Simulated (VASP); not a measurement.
The system is YTl.

```
CELL_PARAMETERS angstrom
3.75100 0.00000 0.00000
0.00000 3.75100 0.00000
0.00000 0.00000 3.75100
ATOMIC_POSITIONS crystal
Y 0.50000 0.50000 0.50000
Tl 0.00000 0.00000 0.00000
```

```yaml
Program: VASP 6.6.1
Task: relaxation of cell and atoms
Functional: PBE
Potentials_or_basis: VASP PAW PBE potentials, release 64 (Y_sv, Tl_d)
Cutoff: 600 eV
k_mesh: 12 × 12 × 12
Occupations: gaussian, width 0.1 eV
Spin: no spin polarisation
```

At the start: pressure 2.4 GPa; volume 26.39 Å³/atom.

Task: Where does the relaxation end?

Result: Over 3 steps the energy falls by 7.9 meV/atom and the volume is 27.47 Å³/atom (+4.1 %); space group Pm-3m (No. 221, to 0.05 Å).

Step by step:
```
step  energy change (eV)  largest force (eV/Å)  pressure (GPa)  volume (Å³)
   1              0.0000                0.0000            2.41        52.78
   2             -0.0131                0.0000           -0.87        55.87
   3             -0.0157                0.0000            0.00        54.94
```

Final structure:
```xyz
2
Lattice="3.8016 0.0000 0.0000 0.0000 3.8016 0.0000 0.0000 0.0000 3.8016" Properties=species:S:1:pos:R:3 pbc="T T T"
Y     1.9008    1.9008    1.9008
Tl    0.0000    0.0000    0.0000
```

The PBE cell relaxation behind this (2 atoms in its input) took 1.9 min of wall time on one MPI rank of Intel Xeon 6975P-C (Granite Rapids). Command: `mpirun -np 1 vasp_std > vasp.out`. The host was shared, so the time is rough.
